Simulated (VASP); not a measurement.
# TaCo: single point with PBEsol

Crystal: TaCo.

```
CELL_PARAMETERS angstrom
3.06840 0.00000 0.00000
0.00000 3.06840 0.00000
0.00000 0.00000 3.06840
ATOMIC_POSITIONS crystal
Ta 0.00000 0.00000 0.00000
Co 0.50000 0.50000 0.50000
```

The cell comes from a database or a generator and needn't be the stable form of this composition.

* Program: VASP 6.6.1
* Task: single point
* Functional: PBEsol
* Potentials or basis: VASP PAW PBE potentials, release 64 (Ta_pv, Co)
* Cutoff: 520 eV
* k mesh: 9 × 9 × 9
* Occupations: fermi-dirac, width 0.1 eV
* Spin: collinear spin, typed start
* Starting moments: [0.0, 1.8] μB
* Dipole correction: no
* Further INCAR settings: ALGO = Normal; EDIFF = 1e-06; NBANDS = 21

```
Pressure                                              : -7.1 GPa
Band gap on the k mesh                                : none (metal or under the smearing width)
Net moment                                            : 1.40 μB per cell
Site moments                                          : Ta +0.17; Co +1.18 μB
Valence electrons inside the program's atomic spheres : Ta 8.83; Co 8.34
```

Levels at points of the mesh, in eV from the Fermi level:
Spin up:
| k point | band 7 | band 8 | band 9 | band 10 | band 11 | band 12 | band 13 | band 14 | band 15 | band 16 |
| --- | --- | --- | --- | --- | --- | --- | --- | --- | --- | --- |
| (0.00, 0.00, 0.00) | -2.24 | -2.24 | -2.24 | -0.06 | -0.06 | 4.03 | 4.03 | 4.03 | 8.03 | 8.03 |
Spin down:
```csv
k point,band 6,band 7,band 8,band 9,band 10,band 11,band 12,band 13
"(0.00, 0.00, 0.00)",-4.23,-1.49,-1.49,-1.49,1.00,1.00,4.25,4.25
```

It took 15 s on 1 thread of Intel(R) Xeon(R) 6975P-C (Granite Rapids), with other jobs on the host, peak memory 0.17 GiB.

Caveat: the PAW data sets were made with another functional, which shifts forces and pressure a little. The run has no spin-orbit coupling, so splittings on Ta are missing.
